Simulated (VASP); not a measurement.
## A VASP study of CdSe (Cadmoselite) (optB86b-vdW): structure first, properties next

What structure and properties does optB86b-vdW give CdSe (Cadmoselite), and how near are they to the measured ones? The steps: full relaxation (optB86b-vdW), second relaxation, density, ELF and potential (optB86b-vdW), band structure (optB86b-vdW), density of states (optB86b-vdW), vibrations at Γ (optB86b-vdW), independent-particle dielectric function (optB86b-vdW), band structure (optB86b-vdW + SOC), band structure (HSE06) and bands along the symmetry lines (TB-mBJ). The start is a cell from a database of measured crystal structures.

Program: VASP 6.6.1. Level of theory: optB86b-vdW; plane waves and PAW (Cd, Se), in the first sound run; inputs show where later runs differ. Results are calculated unless marked as measured.

Experimental background.

“PDFgetX3: A rapid and highly automatable program for processing powder diffraction data into total scattering pair distribution functions” (2012, arxiv:1211.7126) reports for CdSe, wurtzite, by X-ray total scattering PDF refinement (bulk CdSe powder, reprocessed earlier synchrotron data): lattice constant a (hexagonal a, PDFgetX3 refinement) 4.2996 Å [bulk sample; PDF refinement value without reported uncertainty; measurement temperature …]; lattice constant c (hexagonal c, PDFgetX3 refinement) 7.0113 Å [bulk sample; PDF refinement value without reported uncertainty; measurement temperature …].

**1. The starting structure**

Before any relaxation, the start is as follows. The structure is hexagonal, space group P6_3mc (No. 186). Conventional cell: a = 4.299 Å, b = 4.299 Å, c = 7.010 Å, α = 90.00°, β = 90.00°, γ = 120.00°. Nearest to Cd lie 4 Se at 2.63 to 2.64 Å. Nearest to Se lie 4 Cd at 2.63 to 2.64 Å. Farther neighbours and most contacts between anions are not listed.

**2. Full relaxation (optB86b-vdW)**

The start need not lie at this functional's minimum. ISIF = 3 frees volume, shape and positions, and EDIFFG sets the threshold on forces and stress at which the search stops. optB86b-vdW pairs nonlocal correlation with a less repulsive exchange of B86b form. LUSE_VDW switches on a nonlocal correlation term for dispersion.

Input file INCAR:

```
SYSTEM = CdSe
PREC = Accurate
ENCUT = 400
EDIFF = 1E-06
NELM = 100
ISMEAR = 0
SIGMA = 0.05
LREAL = .FALSE.
ALGO = Normal
GGA = MK
AGGAC = 0
LUSE_VDW = .TRUE.
PARAM1 = 0.1234
PARAM2 = 1
LASPH = .TRUE.
NBANDS = 24
LORBIT = 11
LWAVE = .FALSE.
LCHARG = .FALSE.
KPAR = 4
IBRION = 2
NSW = 60
ISIF = 3
EDIFFG = -0.01
```

Input file POSCAR:

```
CdSe
1.0
    4.2990000000      0.0000000000      0.0000000000
   -2.1495000000      3.7230432109      0.0000000000
    0.0000000000      0.0000000000      7.0100000000
Cd Se
2 2
Direct
    0.3333333333      0.6666666667      0.0000000000
    0.6666666667      0.3333333333      0.5000000000
    0.3333333333      0.6666666667      0.3767900000
    0.6666666667      0.3333333333      0.8767900000
```

Input file KPOINTS:

```
Automatic mesh
0
Gamma
6 6 3
0 0 0
```

PAW data sets: Cd and Se (PBE family, release 64).

On the command line:

```sh
mpirun -np 4 vasp_std
```

Log:

```text
[banner, memory and clock lines left out]
running    4 mpi-ranks, on    1 nodes
 distrk:  each k-point on    1 cores,    4 groups
 distr:  one band on    1 cores,    1 groups

 POSCAR found type information on POSCAR CdSe
 POSCAR found :  2 types and       4 ions
|                                                                             |
|               ----> ADVICE to this user running VASP <----                  |
|                                                                             |
|     You have switched on vdW-DFT.                                           |
|     This routine was written and supplied by Jiri Klimes. We recommend      |
|     that you carefully read and cite the following publications:            |
|       J. Klimes, D.R. Bowler, A. Michelides                                 |
|          J. Phys.: Cond Matt. 22 022201 (2010)                              |
|       J. Klimes, D.R. Bowler, A. Michelides                                 |
|          Phys. Rev. B. 83, 195131 (2011)                                    |
|     and references therein.                                                 |
|                                                                             |

|                                                                             |
|               ----> ADVICE to this user running VASP <----                  |
|                                                                             |
|     You enforced a specific xc type in the INCAR file but a different       |
|     [... a line on the potential file left out ...]
|     I HOPE YOU KNOW WHAT YOU ARE DOING!                                     |
|                                                                             |

 LDA part: xc-table for (Slater+PW92), standard interpolation
 POSCAR, INCAR and KPOINTS ok, starting setup
 FFT: planning ... GRIDC
 FFT: planning ... GRID_SOFT
 FFT: planning ... GRID
 WAVECAR not read
 entering main loop
       N       E                     dE             d eps       ncg     rms          rms(c)
DAV:   1     0.215287049620E+03    0.21529E+03   -0.14922E+04   680   0.110E+03
DAV:   2     0.732743037486E+01   -0.20796E+03   -0.20331E+03   816   0.300E+02
DAV:   3    -0.202649444280E+01   -0.93539E+01   -0.93361E+01   776   0.654E+01
DAV:   4    -0.208698751876E+01   -0.60493E-01   -0.60477E-01   792   0.513E+00
DAV:   5    -0.208747624711E+01   -0.48873E-03   -0.48872E-03   800   0.406E-01    0.863E+00
DAV:   6    -0.135985574906E+01    0.72762E+00   -0.15261E+00   824   0.121E+01    0.682E+00
DAV:   7    -0.132962340738E+01    0.30232E-01   -0.56461E-01   784   0.395E+00    0.267E+00
DAV:   8    -0.132749543643E+01    0.21280E-02   -0.58485E-02   712   0.255E+00    0.352E-01
DAV:   9    -0.132724008587E+01    0.25535E-03   -0.79908E-03   776   0.108E+00    0.102E-01
DAV:  10    -0.132732318256E+01   -0.83097E-04   -0.80624E-04   744   0.323E-01    0.682E-02
DAV:  11    -0.132737623094E+01   -0.53048E-04   -0.14993E-04   752   0.835E-02    0.198E-02
DAV:  12    -0.132736664359E+01    0.95874E-05   -0.63926E-05   848   0.831E-02    0.784E-03
DAV:  13    -0.132736698428E+01   -0.34068E-06   -0.78722E-06   752   0.245E-02
   1 F= -.13273670E+01 E0= -.13273670E+01  d E =-.132737E+01
 curvature:   0.00 expect dE= 0.000E+00 dE for cont linesearch  0.000E+00
 trial: gam= 0.00000 g(F)=  0.314E-03 g(S)=  0.443E-01 ort = 0.000E+00 (trialstep = 0.100E+01)
 search vector abs. value=  0.446E-01
 bond charge predicted
       N       E                     dE             d eps       ncg     rms          rms(c)
DAV:   1    -0.186085162442E+01   -0.53348E+00   -0.11454E+01   720   0.345E+01    0.590E+00
DAV:   2    -0.140138407553E+01    0.45947E+00   -0.11781E+00   712   0.129E+01    0.198E+00
DAV:   3    -0.135187180379E+01    0.49512E-01   -0.11595E-01   752   0.284E+00    0.178E+00
DAV:   4    -0.134188454069E+01    0.99873E-02   -0.12999E-02   712   0.634E-01    0.380E-01
DAV:   5    -0.134103528650E+01    0.84925E-03   -0.27374E-03   824   0.535E-01    0.626E-02
DAV:   6    -0.134106368661E+01   -0.28400E-04   -0.33314E-04   712   0.144E-01    0.291E-02
DAV:   7    -0.134107107617E+01   -0.73896E-05   -0.80947E-06   800   0.175E-02    0.794E-03
DAV:   8    -0.134107203502E+01   -0.95885E-06   -0.16192E-06   568   0.132E-02
   2 F= -.13410720E+01 E0= -.13410720E+01  d E =-.137051E-01
[...]
3 F= -.13432256E+01 E0= -.13432256E+01  d E =-.158586E-01
[...]
4 F= -.13432192E+01 E0= -.13432192E+01  d E =-.158523E-01
[...]
5 F= -.13432809E+01 E0= -.13432809E+01  d E =-.616240E-04
[...]
6 F= -.13434012E+01 E0= -.13434012E+01  d E =-.181982E-03
[...]
7 F= -.13433482E+01 E0= -.13433482E+01  d E =-.128952E-03
[...]
8 F= -.13434275E+01 E0= -.13434275E+01  d E =-.208292E-03
 curvature:  -0.91 expect dE=-0.541E-04 dE for cont linesearch -0.867E-07
 trial: gam= 0.80856 g(F)=  0.734E-05 g(S)=  0.523E-04 ort =-0.261E-05 (trialstep = 0.134E+01)
 search vector abs. value=  0.102E-03
 bond charge predicted
       N       E                     dE             d eps       ncg     rms          rms(c)
DAV:   1    -0.134433754200E+01   -0.91008E-03   -0.32763E-02   672   0.143E+00    0.204E-01
DAV:   2    -0.134362471107E+01    0.71283E-03   -0.18550E-03   800   0.486E-01    0.802E-02
DAV:   3    -0.134349215197E+01    0.13256E-03   -0.21434E-04   776   0.109E-01    0.590E-02
DAV:   4    -0.134345393643E+01    0.38216E-04   -0.53492E-05   800   0.554E-02    0.110E-02
DAV:   5    -0.134345240480E+01    0.15316E-05   -0.98940E-06   776   0.316E-02    0.582E-03
DAV:   6    -0.134345233509E+01    0.69711E-07   -0.10441E-06   368   0.105E-02
   9 F= -.13434523E+01 E0= -.13434523E+01  d E =-.248042E-04
 trial-energy change:   -0.000025  1 .order   -0.000019   -0.000077    0.000039
 step:   0.9694(harm=  0.8885)  dis= 0.00037  next Energy=    -1.343458 (dE=-0.301E-04)
 reached required accuracy - stopping structural energy minimisation
```

The job ended after 6.1 min (4 MPI ranks of AMD EPYC 7R13 (Zen 3), shared host; peak memory 1.6 GiB).

Lines that name or quote the potential files are left out of all logs, and their timing lines are given in words.

OUTCAR, selected parts (step 2):

```text
ion  position               nearest neighbor table
   1  0.333  0.667  0.000-   4 2.63   4 2.63   4 2.63   3 2.64
   2  0.667  0.333  0.500-   3 2.63   3 2.63   3 2.63   4 2.64
   3  0.333  0.667  0.377-   2 2.63   2 2.63   2 2.63   1 2.64
   4  0.667  0.333  0.877-   1 2.63   1 2.63   1 2.63   2 2.64

  LATTYP: Found a hexagonal cell.
 ALAT       =     4.2990000000
 C/A-ratio  =     1.6306117702

 Subroutine GETGRP returns: Found 12 space group operations
 (whereof  6 operations were pure point group operations)

The static configuration has the point symmetry C_3v.
 The point group associated with its full space group is C_6v.

 Found     14 irreducible k-points:

   k-points           NKPTS =     14   k-points in BZ     NKDIM =     14   number of bands    NBANDS=     24

   dimension x,y,z NGX =    28 NGY =   28 NGZ =   48
   dimension x,y,z NGXF=    56 NGYF=   56 NGZF=   96

   ENCUT  =  400.0 eV  29.40 Ry    5.42 a.u.   7.01  7.01 11.43*2*pi/ulx,y,z

   NELECT =      36.0000    total number of electrons

 k-points in reciprocal lattice and weights: Automatic mesh
   0.00000000  0.00000000  0.00000000       0.009
   0.16666667  0.00000000  0.00000000       0.056
   0.33333333  0.00000000  0.00000000       0.056
   0.50000000  0.00000000  0.00000000       0.028
   0.16666667  0.16666667  0.00000000       0.056
   0.33333333  0.16666667  0.00000000       0.111
   0.33333333  0.33333333  0.00000000       0.019
   0.00000000  0.00000000  0.33333333       0.019
   0.16666667  0.00000000  0.33333333       0.111
[...]
0.33333333  0.16666667  0.33333333       0.222
   0.33333333  0.33333333  0.33333333       0.037

 average (electrostatic) potential at core
       1 -40.1911       2 -40.1911       3 -56.6834       4 -56.6834

 E-fermi :   0.9121

 k-point     1 :       0.0000    0.0000    0.0000
  band No.  band energies     occupation
    ...
     14      -0.0759      2.00000
     15      -0.0759      2.00000
     16       0.5904      2.00000
     17       0.6515      2.00000
     18       0.6515      2.00000
     19       1.1387      0.00000
     20       2.7618      0.00000
     21       6.4555      0.00000
     22       6.4555      0.00000
     23       6.7106      0.00000
    ...

 k-point     2 :       0.1667    0.0000    0.0000
  band No.  band energies     occupation
    ...
     14      -1.0992      2.00000
     15      -0.7629      2.00000
     16      -0.3829      2.00000
     17       0.3950      2.00000
     18       0.4674      2.00000
     19       2.4871      0.00000
     20       3.7044      0.00000
     21       5.8174      0.00000
     22       6.7959      0.00000
     23       6.8049      0.00000
    ...

 k-point     3 :       0.3333    0.0000    0.0000
  band No.  band energies     occupation
    ...
     14      -2.3463      2.00000
     15      -1.9176      2.00000
     16      -0.8974      2.00000
     17      -0.1760      2.00000
     18       0.1036      2.00000
     19       3.4808      0.00000
     20       4.0192      0.00000
     21       5.6029      0.00000
     22       6.3445      0.00000
     23       7.0657      0.00000
    ...

Total vdW correction in eV:      7.5931641

  Total       -0.0219725     -0.0219725     -0.0290683      0.0000000      0.0000000      0.0000000
  in kB       -0.3046914     -0.3046914     -0.4030884      0.0000000      0.0000000      0.0000000
  external PRESSURE =      -0.3374904 kB  Pullay stress =       0.0000000 kB

  energy-cutoff  :      400.00
  volume of cell :      115.54
      direct lattice vectors                 reciprocal lattice vectors
     4.336008149 -0.000000000  0.000000000     0.230626873  0.133152487 -0.000000000
    -2.168004075  3.755093208  0.000000000     0.000000000  0.266304974  0.000000000
     0.000000000 -0.000000000  7.096093920    -0.000000000 -0.000000000  0.140922599

 POSITION                                       TOTAL-FORCE (eV/Angst)
 -----------------------------------------------------------------------------------
     -0.00000      2.50340      0.00680        -0.000000      0.000000     -0.000877
      2.16800      1.25170      3.55485        -0.000000      0.000000     -0.000877
     -0.00000      2.50340      2.66694         0.000000     -0.000000      0.000877
      2.16800      1.25170      6.21498         0.000000     -0.000000      0.000877
 -----------------------------------------------------------------------------------
    total drift:                               -0.000000      0.000000     -0.001457

  FREE ENERGIE OF THE ION-ELECTRON SYSTEM (eV)
  ---------------------------------------------------
  free  energy   TOTEN  =        -1.3434523351 eV

  energy  without entropy=       -1.3434523351  energy(sigma->0) =       -1.34345234

Total vdW correction in eV:      7.5931662

 reached required accuracy - stopping structural energy minimisation

 total charge
# of ion       s       p       d       tot
------------------------------------------
    1        0.444   0.301   9.548  10.293
    2        0.444   0.301   9.548  10.293
    3        1.449   2.375   0.020   3.845
    4        1.449   2.375   0.020   3.845
--------------------------------------------------
tot          3.785   5.352  19.137  28.275

[... 3 further parts left out ...]
```

CONTCAR:

```
CdSe
   1.00000000000000
     4.3360081493913816   -0.0000000000000000    0.0000000000000000
    -2.1680040746956908    3.7550932084207767    0.0000000000000000
     0.0000000000000000   -0.0000000000000000    7.0960939201246838
  Cd              Se
     2     2
Direct
     0.3333333332999970    0.6666666667000030    0.0009583298204829
     0.6666666667000030    0.3333333332999970    0.5009583298204827
     0.3333333332999970    0.6666666667000030    0.3758316701795169
     0.6666666667000030    0.3333333332999970    0.8758316701795170
```

The gap is read on the k-mesh alone, so it is an upper bound where the band edges lie off the mesh. The PAW data sets were made with PBE, which is usual practice but a small mismatch for other functionals. The run keeps the 12 symmetry operations of its start, so it cannot find a distortion of lower symmetry.

The steps of the relaxation:

```csv
step,energy less that of the first step (eV),largest force (eV/Å),pressure (GPa),volume (Å³)
1,0.0000,0.0404,1.58,112.20
2,-0.0137,0.0091,-0.54,116.75
3,-0.0159,0.0168,-0.01,115.48
4,-0.0159,0.0175,0.00,115.42
5,-0.0159,0.0134,0.03,115.41
6,-0.0160,0.0016,0.03,115.40
7,-0.0160,0.0217,0.04,115.38
8,-0.0161,0.0062,0.04,115.40
9,-0.0161,0.0009,-0.03,115.54
```

```csv
"conventional cell, symmetrised",before,after,change
a (Å),4.299,4.336,+0.9 %
b (Å),4.299,4.336,+0.9 %
c (Å),7.010,7.096,+1.2 %
volume (Å³/atom),28.05,28.88,+3.0 %
```

Final coordinates:

```xyz
4
Lattice="4.3360 0.0000 0.0000 -2.1680 3.7551 0.0000 0.0000 0.0000 7.0961" Properties=species:S:1:pos:R:3 pbc="T T T"
Cd    0.0000    2.5034    0.0068
Cd    2.1680    1.2517    3.5548
Se    0.0000    2.5034    2.6669
Se    2.1680    1.2517    6.2150
```

A gap read on the k-mesh alone can miss the band edges.

Numbers from this step:

```yaml
electrons: 36
bands: 24
irreducible_k_points: 14
symmetry_operations: 12
free_energy_toten: -1.343 eV
fermi_energy: 0.9121 eV
pressure: -0.03375 GPa
metallic: no
valence_top_at_k: 0, 0, 0
conduction_bottom_at_k: 0, 0, 0
least_direct_gap_at_k: 0, 0, 0
scf_cycles_over_all_ionic_steps: 59
gap_on_the_k_mesh: 0.4872 eV
least_direct_gap_on_the_k_mesh: 0.4872 eV
```

It ends with a largest force of 0.001 eV/Å and a pressure of -0.03 GPa. The volume lies +3.0 % from that of the database's start.

(Part 1 of 7 ends here.)

[Lines on the potential files, build, host, timing and source positions are cut from VASP's logs without a mark.]

[Logs are printed without paths, hosts, clocks, repeated set-up lines and the standing remarks that a program may print on its own settings, such as how far it seeks lower states.]

[Hosts, paths, dates, database ids (printed as entryN), source tags and the programs' standing remarks are cut or masked in the printed files.]

[A measured line is paired with the nearest computed mode of its activity, which favours agreement.]

[In band tables of VASP the shares of atoms and orbitals are scaled to a sum of 1 inside the atoms' spheres.]
